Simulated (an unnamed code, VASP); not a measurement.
# TePb in two plane-wave programs

Aim: how closely do two programs agree when they are given the same cell, functional and k mesh? The cell is taken from a series of runs on this material, whose earlier steps may have relaxed, scaled, displaced or heated it; both programs get it as it stands.

Program: the unnamed code. Level of theory: plane waves, with VASP 6.6.1 beside it; PBE. Results are calculated unless marked as measured.

## Step 1: The structure

The structure is orthorhombic, space group Immm (No. 71). The conventional cell has a = 4.599 Å, b = 4.673 Å, c = 6.571 Å, α = 90.00°, β = 90.00°, γ = 90.00°. Te has 6 Pb at 3.28 to 3.29 Å nearest. Nearest to Pb lie 6 Te at 3.28 to 3.29 Å. Farther neighbours and most contacts between anions are not listed.

## Step 2: VASP: zone-centre phonons, PBE

Second derivatives magnify differences that forces hide, and they need a tight electronic threshold.

Lines of VASP's logs that name or quote its potential files are left out.

Input file INCAR:

```
SYSTEM = TePb
PREC = Accurate
ENCUT = 500
EDIFF = 1E-08
NELM = 120
ISMEAR = 0
SIGMA = 0.01
LREAL = .FALSE.
ALGO = Normal
GGA = PE
NBANDS = 16
LORBIT = 11
LWAVE = .FALSE.
LCHARG = .FALSE.
ISIF = 2
IBRION = 8
LASPH = .TRUE.
GGA_COMPAT = .FALSE.
EFERMI = MIDGAP
KPAR = 2
```

Input file POSCAR:

```
TePb
1.0
   -0.0262821518      3.2781449689      3.2854478274
    3.2781449689     -0.0262821518      3.2854478274
    3.2518628171      3.2518628171      0.0000000000
Te Pb
1 1
Direct
    0.5000000000      0.5000000000      0.5000000000
    0.0000000000      0.0000000000      0.0000000000
```

Input file KPOINTS:

```
Automatic mesh
0
Gamma
16 16 16
0 0 0
```

The projector-augmented-wave data sets are Te and Pb_d (PBE family, release 64).

On the command line:

```bash
mpirun -np 2 vasp_std
```

Numbers of over 12 decimals in the logs are rounded to 6 here.

The program printed:

```text
[banner, memory and clock lines left out]
running    2 mpi-ranks, on    1 nodes
 distrk:  each k-point on    1 cores,    2 groups
 distr:  one band on    1 cores,    1 groups

 POSCAR found type information on POSCAR TePb
 POSCAR found :  2 types and       2 ions
 LDA part: xc-table for (Slater+PW92), standard interpolation
 POSCAR, INCAR and KPOINTS ok, starting setup
 FFT: planning ... GRIDC
 FFT: planning ... GRID_SOFT
 FFT: planning ... GRID
 WAVECAR not read
 entering main loop
       N       E                     dE             d eps       ncg     rms          rms(c)
DAV:   1     0.147172683848E+03    0.14717E+03   -0.89776E+03 19904   0.116E+03
DAV:   2     0.214774562203E+01   -0.14502E+03   -0.14134E+03 21416   0.300E+02
DAV:   3    -0.741700992650E+01   -0.95648E+01   -0.95224E+01 25920   0.825E+01
DAV:   4    -0.765633084217E+01   -0.23932E+00   -0.23927E+00 25832   0.158E+01
DAV:   5    -0.766488123650E+01   -0.85504E-02   -0.85503E-02 28640   0.245E+00    0.301E+00
DAV:   6    -0.752354479885E+01    0.14134E+00   -0.33734E-01 28464   0.399E+00    0.185E+00
DAV:   7    -0.751990563287E+01    0.36392E-02   -0.91047E-02 26392   0.147E+00    0.899E-01
DAV:   8    -0.752217269333E+01   -0.22671E-02   -0.10658E-02 25032   0.107E+00    0.127E-01
DAV:   9    -0.752199808487E+01    0.17461E-03   -0.14673E-03 31072   0.385E-01    0.508E-02
DAV:  10    -0.752205068487E+01   -0.52600E-04   -0.15786E-04 24416   0.870E-02    0.204E-02
DAV:  11    -0.752205765782E+01   -0.69730E-05   -0.18672E-05 27712   0.305E-02    0.638E-03
DAV:  12    -0.752205799738E+01   -0.33956E-06   -0.11143E-06 25176   0.132E-02    0.464E-03
DAV:  13    -0.752205784876E+01    0.14862E-06   -0.20996E-07 25712   0.352E-03    0.141E-03
DAV:  14    -0.752205784990E+01   -0.11412E-08   -0.83843E-08 24184   0.242E-03
   1 F= -.75220578E+01 E0= -.75220578E+01  d E =0.000000E+00
 Linear response reoptimize wavefunctions to high precision
DAV:   1    -0.752205787503E+01   -0.25129E-07   -0.68758E-09 26152   0.644E-04
DAV:   2    -0.752205787506E+01   -0.29559E-10   -0.33349E-10 16232   0.108E-04
 Linear response DOF=           4
 Linear response progress:
  Degree of freedom:   1/  4
       N       E                     dE             d eps       ncg     rms          rms(c)
RMM:   1    -0.501409201566E-01   -0.50141E-01    0.47469E-02 74347   0.851E-01
RMM:   2    -0.486398709119E-01    0.15010E-02   -0.11540E-03 63145   0.288E-01    0.530E-02
RMM:   3    -0.491134012042E-01   -0.47353E-03   -0.69337E-04 67858   0.126E-01    0.486E-02
RMM:   4    -0.493346277919E-01   -0.22123E-03   -0.39303E-05 63469   0.410E-02    0.231E-02
RMM:   5    -0.495302776420E-01   -0.19565E-03   -0.12597E-05 63320   0.246E-02    0.382E-03
RMM:   6    -0.495342844265E-01   -0.40068E-05   -0.92104E-07 66841   0.785E-03    0.160E-03
RMM:   7    -0.495321328731E-01    0.21516E-05   -0.17896E-07 61872   0.303E-03    0.394E-04
RMM:   8    -0.495337822133E-01   -0.16493E-05   -0.34844E-08 64806   0.108E-03    0.328E-04
RMM:   9    -0.495336313742E-01    0.15084E-06   -0.16661E-08 67962   0.418E-04    0.241E-04
RMM:  10    -0.495333001445E-01    0.33123E-06   -0.10497E-08 61892   0.191E-04    0.183E-05
RMM:  11    -0.495332395198E-01    0.60625E-07   -0.98317E-09 69351   0.757E-05    0.857E-06
RMM:  12    -0.495332359490E-01    0.35708E-08   -0.11407E-08 67697   0.336E-05    0.369E-06
 first order change of Fermi-energy   0.31619E-03
 force on displaced ion       1 direction 1 :  -0.249  -0.075   0.000
 Linear response progress:
  Degree of freedom:   2/  4
       N       E                     dE             d eps       ncg     rms          rms(c)
RMM:   1    -0.501198790960E-01   -0.50120E-01    0.47656E-02 41652   0.846E-01
RMM:   2    -0.486518663870E-01    0.14680E-02   -0.11741E-03 35676   0.285E-01    0.527E-02
RMM:   3    -0.491207516859E-01   -0.46889E-03   -0.68438E-04 38218   0.125E-01    0.476E-02
RMM:   4    -0.493438467233E-01   -0.22310E-03   -0.39581E-05 35763   0.410E-02    0.227E-02
RMM:   5    -0.495365835779E-01   -0.19274E-03   -0.12364E-05 35689   0.243E-02    0.381E-03
RMM:   6    -0.495399837233E-01   -0.34001E-05   -0.88932E-07 37727   0.774E-03    0.162E-03
RMM:   7    -0.495380257555E-01    0.19580E-05   -0.16452E-07 34912   0.303E-03    0.376E-04
RMM:   8    -0.495396463975E-01   -0.16206E-05   -0.22307E-08 36432   0.106E-03    0.310E-04
RMM:   9    -0.495394696816E-01    0.17672E-06   -0.48324E-09 38156   0.415E-04    0.209E-04
RMM:  10    -0.495391232406E-01    0.34644E-06   -0.67390E-10 35226   0.188E-04    0.139E-05
RMM:  11    -0.495390717967E-01    0.51444E-07    0.89649E-11 39010   0.744E-05    0.504E-06
RMM:  12    -0.495390713802E-01    0.41650E-09   -0.22381E-09 38494   0.328E-05    0.172E-06
 first order change of Fermi-energy   0.30827E-03
 force on displaced ion       1 direction 3 :   0.000   0.000  -0.188
 Linear response progress:
  Degree of freedom:   3/  4
       N       E                     dE             d eps       ncg     rms          rms(c)
RMM:   1    -0.334963803224E+00   -0.33496E+00   -0.24501E-01 48412   0.498E+00
RMM:   2    -0.336636034725E+00   -0.16722E-02   -0.69361E-03 55614   0.728E-01    0.547E-02
RMM:   3    -0.336393497202E+00    0.24254E-03   -0.71595E-04 63898   0.219E-01    0.332E-02
RMM:   4    -0.336007212647E+00    0.38628E-03   -0.72408E-05 61451   0.770E-02    0.367E-03
RMM:   5    -0.335991507976E+00    0.15705E-04   -0.99369E-06 63083   0.246E-02    0.188E-03
RMM:   6    -0.336005128819E+00   -0.13621E-04   -0.15724E-06 62686   0.934E-03    0.674E-04
RMM:   7    -0.336009608342E+00   -0.44795E-05   -0.24966E-07 62886   0.353E-03    0.167E-04
RMM:   8    -0.336009488411E+00    0.11993E-06   -0.63119E-08 63306   0.146E-03    0.430E-05
RMM:   9    -0.336010185499E+00   -0.69709E-06   -0.19480E-08 64834   0.591E-04    0.224E-05
RMM:  10    -0.336010312845E+00   -0.12735E-06   -0.12747E-08 64066   0.274E-04    0.647E-06
RMM:  11    -0.336010305444E+00    0.74016E-08   -0.60453E-09 64449   0.140E-04    0.634E-06
 first order change of Fermi-energy   0.95165E-04
 force on displaced ion       2 direction 1 :  -0.242  -0.084   0.000
 Linear response progress:
  Degree of freedom:   4/  4
       N       E                     dE             d eps       ncg     rms          rms(c)
RMM:   1    -0.334966262356E+00   -0.33497E+00   -0.24524E-01 27303   0.498E+00
RMM:   2    -0.336641993190E+00   -0.16757E-02   -0.69770E-03 31359   0.727E-01    0.537E-02
RMM:   3    -0.336406356314E+00    0.23564E-03   -0.70822E-04 35943   0.218E-01    0.327E-02
RMM:   4    -0.336023812284E+00    0.38254E-03   -0.72107E-05 34604   0.765E-02    0.354E-03
RMM:   5    -0.336009189909E+00    0.14622E-04   -0.99111E-06 35537   0.245E-02    0.189E-03
RMM:   6    -0.336023320540E+00   -0.14131E-04   -0.15780E-06 35274   0.932E-03    0.660E-04
RMM:   7    -0.336027740090E+00   -0.44195E-05   -0.24297E-07 35244   0.354E-03    0.173E-04
RMM:   8    -0.336027600695E+00    0.13939E-06   -0.60683E-08 35544   0.147E-03    0.457E-05
RMM:   9    -0.336028325225E+00   -0.72453E-06   -0.19016E-08 36470   0.596E-04    0.232E-05
RMM:  10    -0.336028458602E+00   -0.13338E-06   -0.65357E-09 36115   0.275E-04    0.606E-06
RMM:  11    -0.336028441839E+00    0.16763E-07   -0.85076E-09 36274   0.142E-04    0.619E-06
RMM:  12    -0.336028470204E+00   -0.28365E-07   -0.67858E-09 36573   0.876E-05    0.386E-06
RMM:  13    -0.336028473691E+00   -0.34872E-08   -0.52983E-09 35304   0.594E-05    0.133E-06
 first order change of Fermi-energy  -0.83961E-04
 force on displaced ion       2 direction 3 :   0.000   0.000  -0.180
 Linear response finished
```

OUTCAR, selected parts (step 2):

```text
ion  position               nearest neighbor table
   1  0.500  0.500  0.500-   2 3.28   2 3.28   2 3.28   2 3.28   2 3.29   2 3.29
   2  0.000  0.000  0.000-   1 3.28   1 3.28   1 3.28   1 3.28   1 3.29   1 3.29

  LATTYP: Found a body centered orthorhombic cell.
 ALAT       =     4.5988284989
 B/A-ratio  =     1.0161643669
 C/A-ratio  =     1.4288194605

 Subroutine GETGRP returns: Found  8 space group operations
 (whereof  8 operations were pure point group operations)

The static configuration has the point symmetry D_2h.

 Found    621 irreducible k-points:

   k-points           NKPTS =    621   k-points in BZ     NKDIM =    621   number of bands    NBANDS=     16

   dimension x,y,z NGX =    36 NGY =   36 NGZ =   36
   dimension x,y,z NGXF=    72 NGYF=   72 NGZF=   72

   ENCUT  =  500.0 eV  36.75 Ry    6.06 a.u.   8.46  8.46  8.38*2*pi/ulx,y,z

   NELECT =      20.0000    total number of electrons

 k-points in reciprocal lattice and weights: Automatic mesh
   0.00000000  0.00000000  0.00000000       0.000
   0.06250000  0.00000000  0.00000000       0.001
   0.12500000  0.00000000  0.00000000       0.001
   0.18750000  0.00000000  0.00000000       0.001
   0.25000000  0.00000000  0.00000000       0.001
   0.31250000 -0.00000000  0.00000000       0.001
   0.37500000  0.00000000  0.00000000       0.001
   0.43750000 -0.00000000  0.00000000       0.001
   0.50000000  0.00000000  0.00000000       0.000
[...]
0.25000000  0.25000000  0.50000000       0.000
  -0.25000000  0.25000000  0.50000000       0.000

 average (electrostatic) potential at core
       1 -88.6365       2 -92.1746

  Total        0.0828718      0.0828718     -0.0170488      0.1002269      0.0000000      0.0000000
  in kB        1.8804611      1.8804611     -0.3868569      2.2742686      0.0000000      0.0000000
  external PRESSURE =       1.1246884 kB  Pullay stress =       0.0000000 kB

  energy-cutoff  :      500.00
  volume of cell :       70.61
      direct lattice vectors                 reciprocal lattice vectors
    -0.026282152  3.278144969  3.285447827    -0.151312158  0.151312158  0.152186255
     3.278144969 -0.026282152  3.285447827     0.151312158 -0.151312158  0.152186255
     3.251862817  3.251862817  0.000000000     0.153758024  0.153758024 -0.152186255

 POSITION                                       TOTAL-FORCE (eV/Angst)
 -----------------------------------------------------------------------------------
      3.25186      3.25186      3.28545         0.000000      0.000000      0.000000
      0.00000      0.00000      0.00000        -0.000000      0.000000     -0.000000
 -----------------------------------------------------------------------------------
    total drift:                               -0.000000      0.000000      0.000000

 Eigenvectors and eigenvalues of the dynamical matrix
 ----------------------------------------------------

   1 f  =    1.002003 THz     6.295774 2PiTHz   33.423239 cm-1     4.143952 meV
             X         Y         Z           dx          dy          dz
      3.251863  3.251863  3.285448     0.555559    0.555559    0.000000
      0.000000  0.000000  0.000000    -0.437441   -0.437441    0.000000

   2 f  =    0.756475 THz     4.753072 2PiTHz   25.233285 cm-1     3.128527 meV
             X         Y         Z           dx          dy          dz
      3.251863  3.251863  3.285448     0.000000    0.000000    0.792411
      0.000000  0.000000  0.000000     0.000000    0.000000   -0.609988

   3 f  =    0.721708 THz     4.534625 2PiTHz   24.073587 cm-1     2.984743 meV
             X         Y         Z           dx          dy          dz
      3.251863  3.251863  3.285448    -0.566115    0.566115    0.000000
      0.000000  0.000000  0.000000     0.423690   -0.423690    0.000000

   4 f/i=    0.001635 THz     0.010272 2PiTHz    0.054534 cm-1     0.006761 meV
             X         Y         Z           dx          dy          dz
      3.251863  3.251863  3.285448    -0.437441   -0.437441    0.000000
      0.000000  0.000000  0.000000    -0.555559   -0.555559    0.000000

   5 f/i=    0.007056 THz     0.044333 2PiTHz    0.235355 cm-1     0.029180 meV
             X         Y         Z           dx          dy          dz
      3.251863  3.251863  3.285448     0.000000    0.000000   -0.609988
      0.000000  0.000000  0.000000     0.000000    0.000000   -0.792411

   6 f/i=    0.016519 THz     0.103790 2PiTHz    0.551006 cm-1     0.068316 meV
             X         Y         Z           dx          dy          dz
      3.251863  3.251863  3.285448     0.423690   -0.423690    0.000000
      0.000000  0.000000  0.000000     0.566115   -0.566115    0.000000

 ELASTIC MODULI CONTR FROM IONIC RELAXATION (kBar)
 Direction    XX          YY          ZZ          XY          YZ          ZX
 --------------------------------------------------------------------------------
 XX           0.0000      0.0000      0.0000      0.0000      0.0000      0.0000
 YY           0.0000      0.0000      0.0000      0.0000      0.0000      0.0000
 ZZ           0.0000      0.0000      0.0000      0.0000      0.0000      0.0000
 XY           0.0000      0.0000      0.0000      0.0000      0.0000      0.0000
 YZ           0.0000      0.0000      0.0000      0.0000      0.0000      0.0000
 ZX           0.0000      0.0000      0.0000      0.0000      0.0000      0.0000
 --------------------------------------------------------------------------------
```

(Part 1 of 2 ends here.)

[Lines on the potential files, build, host, timing and source positions are cut from VASP's logs without a mark.]

[Logs are printed without paths, hosts, clocks, repeated set-up lines and the standing remarks that a program may print on its own settings, such as how far it seeks lower states.]

[Hosts, paths, dates, database ids (printed as entryN), source tags and the programs' standing remarks are cut or masked in the printed files.]

[VASP runs that did not converge can be left out without a line of their own.]
